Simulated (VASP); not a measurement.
# Electronic screening in MoSe2, part 2 of 3

Aim: the electronic dielectric tensor of MoSe2 by several methods and functionals. The cell has space group P6_3/mmc. The start is a cell from a database of measured crystal structures.

VASP 6.6.1; LDA, no spin polarisation; plane waves and PAW (Mo_sv, Se).

Still holding for the runs below: This run has no spin polarisation, although Mo can carry a moment.

So far. Step 2 (Ground state): The cell has a gap of 0.786 eV on this mesh. Spin-orbit coupling is left out, which can shift or reorder these edges. Forces of up to 0.70 eV/Å remain in these settings, with PBE data sets under LDA.

The database entry behind the starting cell has ideal inner coordinates that were not refined, so it need not match the best structure at ambient conditions.

### 3. DFPT at LDA

Perturbation theory (LEPSILON) gives the dielectric tensor with local fields, and the Born charges.

Contents of INCAR:

```
SYSTEM = MoSe2
PREC = Accurate
ENCUT = 400
EDIFF = 1E-08
NELM = 100
ISMEAR = 0
SIGMA = 0.01
LREAL = .FALSE.
ALGO = Normal
GGA = CA
NBANDS = 32
LASPH = .TRUE.
LWAVE = .FALSE.
LCHARG = .FALSE.
KPAR = 4
LEPSILON = .TRUE.
```

Contents of POSCAR:

```
MoSe2
1.0
    3.2880000000      0.0000000000      0.0000000000
   -1.6440000000      2.8474915276      0.0000000000
    0.0000000000      0.0000000000     12.9000000000
Mo Se
2 4
Direct
    0.6666666667      0.3333333333      0.7500000000
    0.3333333333      0.6666666667      0.2500000000
    0.6666666667      0.3333333333      0.3750000000
    0.3333333333      0.6666666667      0.8750000000
    0.6666666667      0.3333333333      0.1250000000
    0.3333333333      0.6666666667      0.6250000000
```

Contents of KPOINTS:

```
Automatic mesh
0
Gamma
21 21 5
0 0 0
```

PAW data sets: Mo_sv and Se (PBE family, release 64).

Started as:

```console
> mpirun -np 4 vasp_std
```

Log:

```text
[banner, memory and clock lines left out]
running    4 mpi-ranks, on    1 nodes
 distrk:  each k-point on    1 cores,    4 groups
 distr:  one band on    1 cores,    1 groups

 POSCAR found type information on POSCAR MoSe
 POSCAR found :  2 types and       6 ions
 [... a notice as in an earlier step ...]

 LDA part: xc-table for (Slater(with rela. corr.)+CA(PZ))
 , standard interpolation
 POSCAR, INCAR and KPOINTS ok, starting setup
 FFT: planning ... GRIDC
 FFT: planning ... GRID_SOFT
 FFT: planning ... GRID
 WAVECAR not read
 entering main loop
       N       E                     dE             d eps       ncg     rms          rms(c)
DAV:   1     0.372008463143E+03    0.37201E+03   -0.25666E+04 10576   0.124E+03
DAV:   2    -0.275603052761E+02   -0.39957E+03   -0.38951E+03 11568   0.339E+02
DAV:   3    -0.472542942016E+02   -0.19694E+02   -0.19490E+02 11640   0.662E+01
DAV:   4    -0.476237016239E+02   -0.36941E+00   -0.36839E+00 11168   0.885E+00
DAV:   5    -0.476313868745E+02   -0.76853E-02   -0.76804E-02 11952   0.112E+00    0.294E+01
DAV:   6    -0.460697103550E+02    0.15617E+01   -0.14515E+01  9944   0.206E+01    0.779E+00
DAV:   7    -0.457140766814E+02    0.35563E+00   -0.80391E+00 10072   0.139E+01    0.739E+00
DAV:   8    -0.453585037520E+02    0.35557E+00   -0.12671E+00 11248   0.609E+00    0.185E+00
DAV:   9    -0.453581965543E+02    0.30720E-03   -0.11714E-01 11816   0.162E+00    0.929E-01
DAV:  10    -0.453544044631E+02    0.37921E-02   -0.22253E-02 11440   0.908E-01    0.109E-01
DAV:  11    -0.453544604887E+02   -0.56026E-04   -0.75502E-04 11440   0.142E-01    0.614E-02
DAV:  12    -0.453544193376E+02    0.41151E-04   -0.23361E-04 11488   0.834E-02    0.145E-02
DAV:  13    -0.453544194402E+02   -0.10252E-06   -0.21744E-05 11224   0.229E-02    0.134E-02
DAV:  14    -0.453544191488E+02    0.29136E-06   -0.37820E-06 11528   0.983E-03    0.184E-03
DAV:  15    -0.453544191643E+02   -0.15552E-07   -0.22041E-07 11984   0.237E-03    0.229E-03
DAV:  16    -0.453544191562E+02    0.81081E-08   -0.63753E-08 10248   0.145E-03
   1 F= -.45354419E+02 E0= -.45354419E+02  d E =-.220747E-18
 Linear response reoptimize wavefunctions to high precision
DAV:   1    -0.453544191570E+02   -0.80490E-09   -0.21795E-09  7552   0.244E-04
DAV:   2    -0.453544191571E+02   -0.45475E-10   -0.27521E-10  6664   0.791E-05
 Linear response G [H, r] |phi>, progress :
  Direction:   1
       N       E                     dE             d eps       ncg     rms
RMM:   1    -0.271498339281E+03   -0.27150E+03    0.45036E+02 16089   0.217E+02
RMM:   2    -0.246272416124E+03    0.25226E+02   -0.14663E+02 14359   0.517E+01
RMM:   3    -0.248235219604E+03   -0.19628E+01   -0.12544E+01 17336   0.123E+01
RMM:   4    -0.248390185686E+03   -0.15497E+00   -0.12422E+00 18246   0.283E+00
RMM:   5    -0.248398815956E+03   -0.86303E-02   -0.11472E-01 18744   0.908E-01
RMM:   6    -0.248400580837E+03   -0.17649E-02   -0.12692E-02 19105   0.310E-01
RMM:   7    -0.248400795045E+03   -0.21421E-03   -0.49687E-04 19518   0.739E-02
RMM:   8    -0.248400847962E+03   -0.52917E-04   -0.47976E-03 20503   0.267E-02
RMM:   9    -0.248400949045E+03   -0.10108E-03   -0.19729E-03 21116   0.133E-02
RMM:  10    -0.248400952739E+03   -0.36942E-05   -0.19586E-03 21533   0.839E-03
RMM:  11    -0.248400951669E+03    0.10698E-05   -0.17680E-03 21590   0.645E-03
RMM:  12    -0.248400951727E+03   -0.57827E-07   -0.15056E-03 21530   0.571E-03
RMM:  13    -0.248400927800E+03    0.23927E-04   -0.15018E-03 21145   0.538E-03
RMM:  14    -0.248400937146E+03   -0.93460E-05   -0.14198E-03 20606   0.525E-03
RMM:  15    -0.248400919257E+03    0.17889E-04   -0.13372E-03 20266   0.519E-03
RMM:  16    -0.248400923920E+03   -0.46637E-05   -0.12576E-03 20126   0.517E-03
 Linear response G [H, r] |phi>, progress :
  Direction:   2
       N       E                     dE             d eps       ncg     rms
RMM:   1    -0.275888187381E+03   -0.27589E+03    0.34386E+02 16362   0.218E+02
RMM:   2    -0.259267099237E+03    0.16621E+02   -0.14685E+02 14772   0.512E+01
RMM:   3    -0.261474315650E+03   -0.22072E+01   -0.12558E+01 17206   0.124E+01
RMM:   4    -0.261635394995E+03   -0.16108E+00   -0.11348E+00 18626   0.288E+00
RMM:   5    -0.261645610796E+03   -0.10216E-01   -0.10619E-01 19137   0.913E-01
RMM:   6    -0.261647123492E+03   -0.15127E-02   -0.13211E-02 19487   0.308E-01
RMM:   7    -0.261647295324E+03   -0.17183E-03   -0.80032E-04 19726   0.724E-02
RMM:   8    -0.261647445488E+03   -0.15016E-03   -0.93223E-04 20625   0.256E-02
RMM:   9    -0.261647622382E+03   -0.17689E-03   -0.26080E-03 21276   0.124E-02
RMM:  10    -0.261647689854E+03   -0.67472E-04   -0.43293E-03 21750   0.784E-03
RMM:  11    -0.261647671992E+03    0.17861E-04   -0.33780E-03 21555   0.606E-03
RMM:  12    -0.261647632748E+03    0.39245E-04   -0.32866E-03 21608   0.542E-03
RMM:  13    -0.261647656023E+03   -0.23276E-04   -0.33221E-03 21263   0.515E-03
RMM:  14    -0.261647661958E+03   -0.59347E-05   -0.37245E-03 20710   0.505E-03
RMM:  15    -0.261647617687E+03    0.44271E-04   -0.31685E-03 20327   0.501E-03
 Linear response G [H, r] |phi>, progress :
  Direction:   3
       N       E                     dE             d eps       ncg     rms
RMM:   1    -0.275261648917E+03   -0.27526E+03    0.52123E+02 16507   0.223E+02
RMM:   2    -0.253486499460E+03    0.21775E+02   -0.17854E+02 14735   0.501E+01
RMM:   3    -0.255817917359E+03   -0.23314E+01   -0.16566E+01 17066   0.125E+01
RMM:   4    -0.255991535151E+03   -0.17362E+00   -0.15919E+00 17832   0.307E+00
RMM:   5    -0.256006588417E+03   -0.15053E-01   -0.16090E-01 18451   0.961E-01
RMM:   6    -0.256008693055E+03   -0.21046E-02   -0.19736E-02 18771   0.320E-01
RMM:   7    -0.256008874555E+03   -0.18150E-03   -0.32153E-03 19153   0.781E-02
RMM:   8    -0.256008897766E+03   -0.23211E-04   -0.21758E-03 19007   0.287E-02
RMM:   9    -0.256008893082E+03    0.46836E-05   -0.21082E-03 19293   0.144E-02
RMM:  10    -0.256008894678E+03   -0.15958E-05   -0.12058E-03 19341   0.923E-03
RMM:  11    -0.256008898956E+03   -0.42779E-05   -0.14794E-03 19106   0.719E-03
RMM:  12    -0.256008900029E+03   -0.10733E-05   -0.10232E-03 19081   0.639E-03
RMM:  13    -0.256008895787E+03    0.42419E-05   -0.97591E-04 18744   0.601E-03
RMM:  14    -0.256008903225E+03   -0.74379E-05   -0.10199E-03 18540   0.584E-03
RMM:  15    -0.256008893648E+03    0.95774E-05   -0.92312E-04 18327   0.576E-03
RMM:  16    -0.256008901948E+03   -0.82996E-05   -0.10337E-03 18308   0.572E-03
 Linear response to external field (no local field effect), progress :
  Direction:   1
       N       E                     dE             d eps       ncg     rms          rms(c)
[...]
RMM:  11    -0.552160211918E+01    0.66713E-08   -0.83162E-06  9187   0.531E-04
RMM:  12    -0.552160212366E+01   -0.44809E-08   -0.44284E-06  8780   0.529E-04
RMM:  13    -0.552160212125E+01    0.24095E-08   -0.68996E-06  8633   0.527E-04
 change of polarisation eV/A/(eV/A) component  1 :    11.043    -0.887    -0.057
 dielectric tensor                  component  1 :    17.545    -1.329    -0.086
 Linear response to external field (no local field effect), progress :
  Direction:   2
       N       E                     dE             d eps       ncg     rms          rms(c)
RMM:   1    -0.508174103558E+01   -0.50817E+01   -0.31325E+01 20777   0.808E+00
RMM:   2    -0.550127347687E+01   -0.41953E+00   -0.35817E-01 15207   0.154E+00
RMM:   3    -0.551192264817E+01   -0.10649E-01   -0.38390E-02 15898   0.336E-01
RMM:   4    -0.551246871968E+01   -0.54607E-03   -0.22501E-03 16647   0.763E-02
RMM:   5    -0.551249966564E+01   -0.30946E-04   -0.14557E-04 16431   0.187E-02
RMM:   6    -0.551250231568E+01   -0.26500E-05   -0.20299E-05 15735   0.532E-03
RMM:   7    -0.551250245734E+01   -0.14166E-06   -0.10822E-05 14574   0.174E-03
RMM:   8    -0.551250249949E+01   -0.42153E-07   -0.66566E-06 13201   0.825E-04
RMM:   9    -0.551250250385E+01   -0.43543E-08   -0.54286E-06 11977   0.617E-04
RMM:  10    -0.551250250422E+01   -0.36623E-09   -0.55962E-06 10305   0.564E-04
RMM:  11    -0.551250251100E+01   -0.67831E-08   -0.49120E-06  9218   0.551E-04
RMM:  12    -0.551250250832E+01    0.26791E-08   -0.70974E-06  8823   0.549E-04
RMM:  13    -0.551250251225E+01   -0.39334E-08   -0.58848E-06  8745   0.548E-04
 change of polarisation eV/A/(eV/A) component  2 :    -0.887    11.025     0.024
 dielectric tensor                  component  2 :    -1.329    17.518     0.036
 Linear response to external field (no local field effect), progress :
  Direction:   3
       N       E                     dE             d eps       ncg     rms          rms(c)
RMM:   1    -0.299164868100E+01   -0.29916E+01   -0.14492E+01 19743   0.722E+00
RMM:   2    -0.326800728264E+01   -0.27636E+00   -0.19878E-01 14782   0.132E+00
RMM:   3    -0.327285705945E+01   -0.48498E-02   -0.20225E-02 15767   0.267E-01
RMM:   4    -0.327308539150E+01   -0.22833E-03   -0.14172E-03 16434   0.622E-02
RMM:   5    -0.327310431448E+01   -0.18923E-04   -0.11232E-04 16429   0.163E-02
RMM:   6    -0.327310637083E+01   -0.20564E-05   -0.16128E-05 14736   0.472E-03
RMM:   7    -0.327310652220E+01   -0.15137E-06   -0.95150E-06 14039   0.175E-03
RMM:   8    -0.327310655757E+01   -0.35363E-07   -0.67793E-06 13184   0.875E-04
RMM:   9    -0.327310656888E+01   -0.11316E-07   -0.87315E-06 11675   0.694E-04
RMM:  10    -0.327310657431E+01   -0.54290E-08   -0.64593E-06  9997   0.651E-04
RMM:  11    -0.327310657445E+01   -0.13801E-09   -0.82741E-06  9021   0.642E-04
RMM:  12    -0.327310657459E+01   -0.14186E-09   -0.65536E-06  8912   0.641E-04
 change of polarisation eV/A/(eV/A) component  3 :    -0.057     0.024     6.546
 dielectric tensor                  component  3 :    -0.086     0.036    10.808
 Linear response to external field, progress :
  Direction:   1
       N       E                     dE             d eps       ncg     rms          rms(c)
RMM:   1    -0.507189011938E+01   -0.50719E+01   -0.31911E+01 51791   0.790E+00
RMM:   2    -0.550653728594E+01   -0.43465E+00   -0.37431E-01 38026   0.152E+00    0.433E+00
RMM:   3    -0.530378119344E+01    0.20276E+00   -0.20891E-01 37813   0.238E+00    0.227E+00
RMM:   4    -0.540191527561E+01   -0.98134E-01   -0.16174E-01 38827   0.220E+00    0.438E-01
RMM:   5    -0.543661736162E+01   -0.34702E-01   -0.87917E-03 39931   0.497E-01    0.560E-02
RMM:   6    -0.543652987648E+01    0.87485E-04   -0.24254E-03 40134   0.108E-01    0.251E-02
RMM:   7    -0.543676350222E+01   -0.23363E-03    0.11786E-04 41265   0.365E-02    0.982E-03
RMM:   8    -0.543712176797E+01   -0.35827E-03   -0.10249E-03 40286   0.135E-02    0.335E-03
RMM:   9    -0.543713302398E+01   -0.11256E-04   -0.35591E-05 43571   0.610E-03    0.105E-03
RMM:  10    -0.543710129884E+01    0.31725E-04    0.48693E-05 42328   0.220E-03    0.258E-04
RMM:  11    -0.543712431717E+01   -0.23018E-04   -0.52207E-06 45247   0.101E-03    0.114E-04
RMM:  12    -0.543712386806E+01    0.44911E-06   -0.14833E-05 42197   0.638E-04    0.454E-05
RMM:  13    -0.543712472450E+01   -0.85644E-06   -0.42085E-06 34811   0.521E-04    0.162E-05
RMM:  14    -0.543712511477E+01   -0.39026E-06   -0.65454E-06 24142   0.483E-04    0.106E-05
RMM:  15    -0.543712474237E+01    0.37239E-06   -0.68413E-06 22120   0.479E-04    0.705E-06
 change of polarisation eV/A/(eV/A) component  1 :    10.369    -0.088    -0.029
 dielectric tensor                  component  1 :    16.535    -0.132    -0.044
 Linear response to external field, progress :
  Direction:   2
       N       E                     dE             d eps       ncg     rms          rms(c)
RMM:   1    -0.507667646344E+01   -0.50767E+01   -0.31958E+01 52142   0.790E+00
RMM:   2    -0.550666486394E+01   -0.42999E+00   -0.37498E-01 37669   0.152E+00    0.433E+00
RMM:   3    -0.530238717049E+01    0.20428E+00   -0.19556E-01 37665   0.239E+00    0.227E+00
RMM:   4    -0.540195123168E+01   -0.99564E-01   -0.16254E-01 38752   0.220E+00    0.439E-01
RMM:   5    -0.543327288063E+01   -0.31322E-01    0.15350E-02 39905   0.498E-01    0.813E-02
RMM:   6    -0.543894177047E+01   -0.56689E-02   -0.22138E-02 39502   0.125E-01    0.385E-02
RMM:   7    -0.543609292289E+01    0.28488E-02    0.26937E-03 39177   0.505E-02    0.129E-02
RMM:   8    -0.543694597782E+01   -0.85305E-03    0.45230E-04 41597   0.196E-02    0.350E-03
RMM:   9    -0.543714050654E+01   -0.19453E-03   -0.30495E-04 42001   0.626E-03    0.151E-03
RMM:  10    -0.543710184739E+01    0.38659E-04    0.74943E-05 42121   0.243E-03    0.477E-04
RMM:  11    -0.543710791942E+01   -0.60720E-05    0.15575E-05 43214   0.116E-03    0.207E-04
RMM:  12    -0.543712183489E+01   -0.13915E-04   -0.22090E-05 42036   0.749E-04    0.701E-05
RMM:  13    -0.543712213671E+01   -0.30182E-06   -0.63750E-06 40628   0.563E-04    0.184E-05
RMM:  14    -0.543712220733E+01   -0.70623E-07   -0.79134E-06 27043   0.490E-04    0.197E-05
RMM:  15    -0.543712219843E+01    0.88991E-08   -0.65228E-06 22704   0.478E-04    0.769E-06
 change of polarisation eV/A/(eV/A) component  2 :    -0.086    10.369    -0.027
 dielectric tensor                  component  2 :    -0.129    16.535    -0.040
 Linear response to external field, progress :
  Direction:   3
       N       E                     dE             d eps       ncg     rms          rms(c)
RMM:   1    -0.299164868100E+01   -0.29916E+01   -0.14492E+01 19743   0.722E+00
RMM:   2    -0.326800760209E+01   -0.27636E+00   -0.19878E-01 14734   0.132E+00    0.412E+00
RMM:   3    -0.227057493168E+01    0.99743E+00   -0.40289E+00 15515   0.483E+00    0.139E+00
RMM:   4    -0.224448719960E+01    0.26088E-01   -0.63856E-01 16380   0.157E+00    0.817E-01
RMM:   5    -0.225974416944E+01   -0.15257E-01   -0.10243E-01 14436   0.103E+00    0.293E-01
RMM:   6    -0.226443576853E+01   -0.46916E-02   -0.22732E-02 15372   0.395E-01    0.108E-01
RMM:   7    -0.226878136955E+01   -0.43456E-02   -0.34585E-03 16348   0.123E-01    0.241E-02
RMM:   8    -0.226762446939E+01    0.11569E-02   -0.34058E-04 15717   0.332E-02    0.819E-03
RMM:   9    -0.226750148943E+01    0.12298E-03   -0.15295E-04 16831   0.103E-02    0.347E-03
RMM:  10    -0.226749269867E+01    0.87908E-05    0.21957E-05 16382   0.467E-03    0.108E-03
RMM:  11    -0.226750794177E+01   -0.15243E-04   -0.12846E-05 17184   0.209E-03    0.335E-04
RMM:  12    -0.226750166173E+01    0.62800E-05    0.15084E-06 17146   0.959E-04    0.114E-04
RMM:  13    -0.226750295771E+01   -0.12960E-05   -0.58461E-06 15485   0.549E-04    0.544E-05
RMM:  14    -0.226750144945E+01    0.15083E-05   -0.34291E-06 14128   0.465E-04    0.263E-05
RMM:  15    -0.226750180644E+01   -0.35698E-06   -0.48465E-06 10166   0.421E-04    0.556E-06
 change of polarisation eV/A/(eV/A) component  3 :    -0.055     0.026     4.338
 dielectric tensor                  component  3 :    -0.083     0.039     7.499
 Born effective charges drift removed
```

It took 21 min on 4 MPI ranks of Intel Xeon Platinum 8259CL at 2.50GHz (Skylake/Cascade Lake), shared host; peak memory 7.5 GiB; 82 min of CPU time.

OUTCAR, selected parts (step 3):

```text
 Found    144 irreducible k-points:

   k-points           NKPTS =    144   k-points in BZ     NKDIM =    144   number of bands    NBANDS=     32

   NELECT =      52.0000    total number of electrons

  Total       -0.4634669     -0.4634669      3.5556670     -0.0000000      0.0000000      0.0000000
  in kB       -6.1481632     -6.1481632     47.1680264     -0.0000000      0.0000000      0.0000000
  external PRESSURE =      11.6239000 kB  Pullay stress =       0.0000000 kB

 POSITION                                       TOTAL-FORCE (eV/Angst)
 -----------------------------------------------------------------------------------
      1.64400      0.94916      9.67500         0.000000     -0.000000     -0.000000
     -0.00000      1.89833      3.22500        -0.000000      0.000000     -0.000000
      1.64400      0.94916      4.83750        -0.000000      0.000000      0.695521
     -0.00000      1.89833     11.28750         0.000000     -0.000000      0.695521
      1.64400      0.94916      1.61250        -0.000000      0.000000     -0.695521
     -0.00000      1.89833      8.06250        -0.000000     -0.000000     -0.695521
 -----------------------------------------------------------------------------------
    total drift:                               -0.000000      0.000000     -0.000000

 MACROSCOPIC STATIC DIELECTRIC TENSOR (including local field effects in DFT)
 ------------------------------------------------------
          16.534879     0.000000     0.000000
          -0.000000    16.534879    -0.000000
           0.000000     0.000000     7.498840
 ------------------------------------------------------

 PIEZOELECTRIC TENSOR (including local field effects)  for field in x, y, z        (C/m^2)
          XX          YY          ZZ          XY          YZ          ZX
  --------------------------------------------------------------------------------
  x     0.00000     0.00000     0.00000     0.00000     0.00000     0.00000
  y     0.00000     0.00000     0.00000     0.00000     0.00000     0.00000
  z     0.00000     0.00000     0.00000     0.00000     0.00000     0.00000

 BORN EFFECTIVE CHARGES (including local field effects) (in |e|, cummulative output)
 ---------------------------------------------------------------------------------
 ion    1
    1    -1.88255     0.00000     0.00000
    2     0.00000    -1.88255     0.00000
    3     0.00000    -0.00000    -1.15060
 ion    2
    1    -1.88255     0.00000     0.00000
    2     0.00000    -1.88255     0.00000
    3     0.00000     0.00000    -1.15060
 ion    3
    1     0.94127     0.00000     0.00000
    2     0.00000     0.94127     0.00000
    3    -0.00000     0.00000     0.57530
 ion    4
    1     0.94127     0.00000     0.00000
    2     0.00000     0.94127    -0.00000
    3    -0.00000    -0.00000     0.57530
 ion    5
    1     0.94127     0.00000     0.00000
    2     0.00000     0.94127    -0.00000
    3    -0.00000    -0.00000     0.57530
 ion    6
    1     0.94127     0.00000     0.00000
    2     0.00000     0.94127     0.00000
    3    -0.00000     0.00000     0.57530

[... 7 parts as in an earlier step ...]

[... 2 further parts left out ...]
```

Energies printed during the response cycles are not total energies of the cell.

Numbers from this step:

```
Fermi energy                   : 6.378 eV
pressure                       : 1.162 GPa
gap on the k-mesh              : 0.7887 eV
least direct gap on the k-mesh : 1.376 eV
```

Electronic dielectric tensor with local fields:

```
16.53  0.00  0.00
 0.00 16.53  0.00
 0.00  0.00  7.50
```

Born effective charge (e), principal values of the symmetric part by kind of site:

```
atom  atoms with these values    low  middle   high   mean
 Mo1                        2  -1.88   -1.88  -1.15  -1.64
 Se3                        4   0.58    0.94   0.94   0.82
```

In full for Se3:

```
0.94 0.00 0.00
0.00 0.94 0.00
0.00 0.00 0.58
```

The mean electronic (clamped-ion) dielectric constant is 13.5.

(Continued in part 3 of 3.)

[Lines on the potential files, build, host, timing and source positions are cut from VASP's logs without a mark.]

[Logs are printed without paths, hosts, clocks, repeated set-up lines and the standing remarks that a program may print on its own settings, such as how far it seeks lower states.]

[Hosts, paths, dates, database ids (printed as entryN), source tags and the programs' standing remarks are cut or masked in the printed files.]
